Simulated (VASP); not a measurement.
# BaSr3 (Fm-3m) in VASP: further runs

BaSr3 is run at these levels: r2SCAN; tasks: single point.

Program: VASP 6.6.1. These are calculated values, not measurements. Logs are shortened: lines on timing, memory, paths and dates and some standing lists are left out, and cuts for length are marked.

**1. The cell of the first run**

It takes space group Fm-3m (No. 225, cubic). The conventional cell has a = 9.500 Å, b = 9.500 Å, c = 9.500 Å, α = 90.00°, β = 90.00°, γ = 90.00°. Within 5.4 Å of Ba (site symmetry m-3m) lie 14 Sr at 4.11 to 4.75 Å. Within 5.4 Å of Sr (site symmetry -43m) lie 4 Ba at 4.11 Å and 10 Sr at 4.11 to 4.75 Å. Sr (site symmetry m-3m) has 8 Sr at 4.11 Å and 6 Ba at 4.75 Å within 5.4 Å.

**2. Single point, r2SCAN**

POSCAR

```
BaSr3
1.0
    0.0000000000      4.7499444534      4.7499444534
    4.7499444534      0.0000000000      4.7499444534
    4.7499444534      4.7499444534      0.0000000000
Ba Sr
1 3
Direct
    0.0000000000      0.0000000000      0.0000000000
    0.2500000000      0.2500000000      0.2500000000
    0.7500000000      0.7500000000      0.7500000000
    0.5000000000      0.5000000000      0.5000000000
```

INCAR.step1

```
PREC = Accurate
ENCUT = 520
ISMEAR = -1
SIGMA = 0.1
LREAL = F
LASPH = T
NELM = 60
NBANDS = 28
GGA = PE
ALGO = Normal
EDIFF = 1E-4
LWAVE = T
LCHARG = F
```

INCAR.step2

```
PREC = Accurate
ENCUT = 520
EDIFF = 1E-6
ISMEAR = -1
SIGMA = 0.1
LREAL = F
LASPH = T
NELM = 60
ALGO = Normal
ISIF = 2
LWAVE = F
LCHARG = F
METAGGA = R2SCAN
LMIXTAU = T
NBANDS = 28
ISTART = 1
```

KPOINTS

```
regular mesh
0
Gamma
  4 4 4
```

Potentials or basis: VASP PAW PBE potentials, release 64 (Ba_sv, Sr_sv).

Command:

```sh
$ cat potpaw_PBE.64/Ba_sv/POTCAR potpaw_PBE.64/Sr_sv/POTCAR > POTCAR
$ cp INCAR.step1 INCAR
$ mpirun -np 1 vasp_std > vasp.out
$ cp INCAR.step2 INCAR
$ mpirun -np 1 vasp_std > vasp.out
```

OUTCAR:

```text
PREC = Accurate
   ENCUT = 520
   EDIFF = 1E-6
   ISMEAR = -1
   LREAL = F
   LASPH = T
   NELM = 60
   ISIF = 2
   METAGGA = R2SCAN
   ISTART = 1

 ion  position               nearest neighbor table
   1  0.000  0.000  0.000-   3 4.11   3 4.11   3 4.11   2 4.11   3 4.11   2 4.11   2 4.11   2 4.11
                             4 4.75   4 4.75   4 4.75   4 4.75   4 4.75   4 4.75
   2  0.250  0.250  0.250-   1 4.11   1 4.11   1 4.11   1 4.11   4 4.11   4 4.11   4 4.11   4 4.11
                             3 4.75   3 4.75   3 4.75   3 4.75   3 4.75   3 4.75
   3  0.750  0.750  0.750-   4 4.11   4 4.11   4 4.11   1 4.11   4 4.11   1 4.11   1 4.11   1 4.11
                             2 4.75   2 4.75   2 4.75   2 4.75   2 4.75   2 4.75
   4  0.500  0.500  0.500-   2 4.11   2 4.11   2 4.11   2 4.11   3 4.11   3 4.11   3 4.11   3 4.11
                             1 4.75   1 4.75   1 4.75   1 4.75   1 4.75   1 4.75

  LATTYP: Found a face centered cubic cell.
 ALAT       =     9.4998889068

  Lattice vectors:

 A1 = (   0.0000000000,   4.7499444534,   4.7499444534)
 A2 = (   4.7499444534,   0.0000000000,   4.7499444534)
 A3 = (   4.7499444534,   4.7499444534,   0.0000000000)

Analysis of symmetry for initial positions (statically):
=====================================================================
 Subroutine PRICEL returns:
 Original cell was already a primitive cell.

 Routine SETGRP: Setting up the symmetry group for a
 face centered cubic supercell.

 Subroutine GETGRP returns: Found 48 space group operations
 (whereof 48 operations were pure point group operations)
 out of a pool of 48 trial point group operations.

The static configuration has the point symmetry O_h .

Analysis of symmetry for dynamics (positions and initial velocities):
=====================================================================
 Subroutine PRICEL returns:
 Original cell was already a primitive cell.

 Routine SETGRP: Setting up the symmetry group for a
 face centered cubic supercell.

 Subroutine GETGRP returns: Found 48 space group operations
 (whereof 48 operations were pure point group operations)
 out of a pool of 48 trial point group operations.

The dynamic configuration has the point symmetry O_h .

 Subroutine INISYM returns: Found 48 space group operations
 (whereof 48 operations are pure point group operations),
 and found     1 'primitive' translations

----------------------------------------------------------------------------------------

[... 79 lines left out ...]
   EDIFF  = 0.1E-05   stopping-criterion for ELM
   LREAL  =      F    real-space projection
   EDIFFG = 0.1E-04   stopping-criterion for IOM
   NSW    =      0    number of steps for IOM
   IBRION =     -1    ionic relax: 0-MD 1-quasi-New 2-CG
   NFREE  =      0    steps in history (QN), initial steepest desc. (CG)
   ISIF   =      2    stress and relaxation
   ISYM   =      2    0-nonsym 1-usesym 2-fastsym
   POTIM  = 0.5000    time-step for ionic-motion
   TEBEG  =    0.0;   TEEND  =   0.0 temperature during run
   PSTRESS=    0.0 pullay stress
   NELECT =      40.0000    total number of electrons
   NUPDOWN=      -1.0000    fix difference up-down
   EMIN   =  10.00;   EMAX   =-10.00  energy-range for DOS
   EFERMI =   0.00;   METHOD = LEGACY
   ISMEAR =    -1;   SIGMA  =   0.10  broadening in eV -4-tet -1-fermi 0-gaus
   EFERMI_NEDOS =   21; number of points for ismear=-14 and -15
   IALGO  =     38    algorithm
   IMIX   =      4    mixing-type and parameters
     AMIX     =   0.40;   BMIX     =  1.00
     AMIX_MAG =   1.60;   BMIX_MAG =  1.00
  volume/ion in A,a.u.               =      53.58       361.60
  Fermi-wavevector in a.u.,A,eV,Ry     =   0.935541  1.767917 11.908330  0.875238
  Thomas-Fermi vector in A             =   2.062459
   LORBIT       =      0    0 simple, 1 ext, 2 COOP (PROOUT), +10 PAW based schemes
   METAGGA = R2SCAN    functional components
   LHFCALC =     F    Hartree Fock is set to
   AEXX    =    0.0000 exact exchange contribution
   IVDW    =     0    specifies the selected vdW correction
   LEPSILON=     F    determine dielectric tensor
   LRPA    =     F    only Hartree local field effects (RPA)
 non-spin polarized calculation
  energy-cutoff  :      520.00
  volume of cell :      214.34
 maximum number of plane-waves:      5786
 NGX is ok and might be reduce to    50
   NGX = 25   NGY = 25   NGZ = 25

 number of electron      39.9999999 magnetization

 Free energy of the ion-electron system (eV)
  ---------------------------------------------------
  ext. energy  EPLUGINS =         0.00000000
  ---------------------------------------------------
  free energy    TOTEN  =       -71.74613944 eV

  energy without entropy =      -71.57325655  energy(sigma->0) =      -71.65969799

 E-fermi :   1.8454     XC(G=0):  -7.9969

 val. band max:        1.7991854737   @ k =  -0.2500   0.2500   0.0000
 cond. band min:       1.8863820767   @ k =   0.2500   0.2500   0.0000
 fundamental gap:      0.0871966031
 Fermi energy:         1.8453748211

 k-point     1 :       0.0000    0.0000    0.0000
  band No.  band energies     occupation
      1     -36.0567      2.00000
      2     -36.0506      2.00000
      3     -36.0013      2.00000
      4     -27.8410      2.00000
      5     -17.4515      2.00000
      6     -17.4515      2.00000
[... 237 lines left out ...]
     27       3.6363      0.00000
     28       3.7037      0.00000

------------------------ aborting loop because EDIFF is reached ----------------------------------------

  FORCE on cell =-STRESS in cart. coord.  units (eV):
  Direction    XX          YY          ZZ          XY          YZ          ZX
  --------------------------------------------------------------------------------------
  -------------------------------------------------------------------------------------
  Total        1.2552041      1.2552041      1.2552041     -0.0000000     -0.0000000     -0.0000000
  in kB        9.3827330      9.3827330      9.3827330     -0.0000000     -0.0000000     -0.0000000
  external PRESSURE =       9.3827330 kB  Pullay stress =       0.0000000 kB

 VOLUME and BASIS-vectors are now :
 -----------------------------------------------------------------------------
  energy-cutoff  :      520.00
  volume of cell :      214.34
      direct lattice vectors                 reciprocal lattice vectors
     0.000000000  4.749944453  4.749944453    -0.105264389  0.105264389  0.105264389
     4.749944453  0.000000000  4.749944453     0.105264389 -0.105264389  0.105264389
     4.749944453  4.749944453  0.000000000     0.105264389  0.105264389 -0.105264389

 POSITION                                       TOTAL-FORCE (eV/Angst)
 -----------------------------------------------------------------------------------
      0.00000      0.00000      0.00000         0.000000      0.000000      0.000000
      2.37497      2.37497      2.37497         0.000000      0.000000     -0.000000
      7.12492      7.12492      7.12492        -0.000000     -0.000000     -0.000000
      4.74994      4.74994      4.74994         0.000000      0.000000      0.000000
 -----------------------------------------------------------------------------------
    total drift:                               -0.000000     -0.000000     -0.000000

  FREE ENERGIE OF THE ION-ELECTRON SYSTEM (eV)
  ---------------------------------------------------
  free  energy   TOTEN  =       -71.7461394375 eV

  energy  without entropy=      -71.5732565469  energy(sigma->0) =      -71.65969799
```

OUTCAR.step1:

```text
PREC = Accurate
   ENCUT = 520
   ISMEAR = -1
   LREAL = F
   LASPH = T
[... 460 lines left out ...]
      0.00000      0.00000      0.00000         0.000000      0.000000      0.000000
      2.37497      2.37497      2.37497        -0.000000     -0.000000     -0.000000
      7.12492      7.12492      7.12492         0.000000      0.000000     -0.000000
      4.74994      4.74994      4.74994         0.000000      0.000000      0.000000
 -----------------------------------------------------------------------------------
    total drift:                               -0.000000     -0.000000     -0.000000

  FREE ENERGIE OF THE ION-ELECTRON SYSTEM (eV)
  ---------------------------------------------------
  free  energy   TOTEN  =        -6.8727859755 eV

  energy  without entropy=       -6.6952332884  energy(sigma->0) =       -6.78400963
```

It took 2.6 min on 1 thread of AMD EPYC 9R45 (Zen 5), shared host; peak memory 0.38 GiB.

Results:

```yaml
Free_energy: -71.7461 eV
Pressure: 0.9 GPa
Band_gap_on_the_k_mesh: zero (bands 20 and 21 overlap by 0.25 eV)
```

Caveat: the PAW data sets were made with another functional, which shifts forces and pressure a little; spin-orbit coupling is left out, which moves the levels of the heavy elements.

**3. Single point, r2SCAN**

This run uses another cell than the first one, of 55.03 Å³/atom.

POSCAR

```
BaSr3
1.0
    0.0000000000      4.7923569159      4.7923569159
    4.7923569159      0.0000000000      4.7923569159
    4.7923569159      4.7923569159      0.0000000000
Ba Sr
1 3
Direct
    0.0000000000      0.0000000000      0.0000000000
    0.2500000000      0.2500000000      0.2500000000
    0.7500000000      0.7500000000      0.7500000000
    0.5000000000      0.5000000000      0.5000000000
```

INCAR.step1

```
PREC = Accurate ; ENCUT = 520
ISMEAR = -1 ; SIGMA = 0.1
LREAL = False ; LASPH = True
NELM = 100 ; NBANDS = 28
GGA = PE ; ALGO = Normal
EDIFF = 1E-4 ; LWAVE = True
LCHARG = False
```

INCAR.step2

```
PREC = Accurate ; ENCUT = 520
EDIFF = 1E-7 ; ISMEAR = -1
SIGMA = 0.1 ; LREAL = False
LASPH = True ; NELM = 100
ALGO = Normal ; ISIF = 2
LWAVE = False ; LCHARG = True
METAGGA = R2SCAN ; LMIXTAU = True
LELF = True ; LVHAR = True
NBANDS = 28 ; ISTART = 1
```

KPOINTS is that of step 2.

Potentials or basis: VASP PAW PBE potentials, release 64 (Ba_sv, Sr_sv).

Command:

```sh
$ cat potpaw_PBE.64/Ba_sv/POTCAR potpaw_PBE.64/Sr_sv/POTCAR > POTCAR
$ cp INCAR.step1 INCAR
$ mpirun -np 1 vasp_std > vasp.out
$ cp INCAR.step2 INCAR
$ mpirun -np 1 vasp_std > vasp.out
```

It took 3.1 min on 1 thread of AMD EPYC 9R45 (Zen 5), shared host; peak memory 0.38 GiB.

Results (log left out):

```yaml
Free_energy: -71.7738 eV
Pressure: 0.6 GPa
Band_gap_on_the_k_mesh: zero (bands 20 and 21 overlap by 0.24 eV)
```

Levels at points of the mesh, in eV from the Fermi level:
```csv
k point,band 18,band 19,band 20,band 21,band 22,band 23
"(0.00, 0.00, 0.00)",-0.30,-0.30,0.20,0.20,0.20,0.71
"(0.50, 0.00, 0.00)",-2.01,-0.06,-0.06,0.45,0.45,0.81
"(0.50, 0.50, 0.00)",-1.57,-1.10,-0.66,0.46,0.46,1.11
```

Caveat: the PAW data sets were made with another functional, which shifts forces and pressure a little; spin-orbit coupling is left out, which moves the levels of the heavy elements.

**4. Single point, r2SCAN**

This run uses another cell than the first one, of 56.48 Å³/atom.

POSCAR

```
BaSr3
1.0
    0.0000000000      4.8340316765      4.8340316765
    4.8340316765      0.0000000000      4.8340316765
    4.8340316765      4.8340316765      0.0000000000
Ba Sr
1 3
Direct
    0.0000000000      0.0000000000      0.0000000000
    0.2500000000      0.2500000000      0.2500000000
    0.7500000000      0.7500000000      0.7500000000
    0.5000000000      0.5000000000      0.5000000000
```

INCAR.step1

```
SYSTEM = BaSr3
  PREC = Accurate
  ENCUT = 520
  ISMEAR = -1
  SIGMA = 0.1
  LREAL = .False.
  LASPH = .True.
  NELM = 80
  NBANDS = 28
  GGA = PE
  ALGO = Normal
  EDIFF = 1E-4
  LWAVE = .True.
  LCHARG = .False.
```

INCAR.step2

```
SYSTEM = BaSr3
  PREC = Accurate
  ENCUT = 520
  EDIFF = 1E-6
  ISMEAR = -1
  SIGMA = 0.1
  LREAL = .False.
  LASPH = .True.
  NELM = 80
  ALGO = Normal
  ISIF = 2
  LWAVE = .False.
  LCHARG = .False.
  METAGGA = R2SCAN
  LMIXTAU = .True.
  NBANDS = 28
  ISTART = 1
```

KPOINTS

```
regular mesh
0
Gamma
  4 4 4
  0 0 0
```

Command:

```sh
$ cat potpaw_PBE.64/Ba_sv/POTCAR potpaw_PBE.64/Sr_sv/POTCAR > POTCAR
$ cp INCAR.step1 INCAR
$ mpirun -np 1 vasp_std > vasp.out
$ cp INCAR.step2 INCAR
$ mpirun -np 1 vasp_std > vasp.out
```

Wall time 2.7 min (1 thread of AMD EPYC 9R45 (Zen 5), shared host); peak memory 0.41 GiB.

The run converged. Its results:

| Item | Value |
| --- | --- |
| Free energy | -71.7893 eV |
| Pressure | 0.3 GPa |
| Band gap on the k mesh | zero (bands 20 and 21 overlap by 0.24 eV) |

Levels at points of the mesh, in eV from the Fermi level:
```csv
k point,band 17,band 18,band 19,band 20,band 21,band 22,band 23,band 24
"(0.00, 0.00, 0.00)",-3.59,-0.26,-0.26,0.19,0.19,0.19,0.69,0.69
"(0.50, 0.00, 0.00)",-2.08,-2.01,-0.05,-0.05,0.44,0.44,0.79,0.83
"(0.50, 0.50, 0.00)",-1.72,-1.59,-1.09,-0.65,0.41,0.41,1.12,1.29
```

Caveat: the PAW data sets were made with another functional, which shifts forces and pressure a little; spin-orbit coupling is left out, which moves the levels of the heavy elements.

[end of part 1 of 2]

The gap in the log of VASP goes by the Fermi energy; the results here count the filled bands.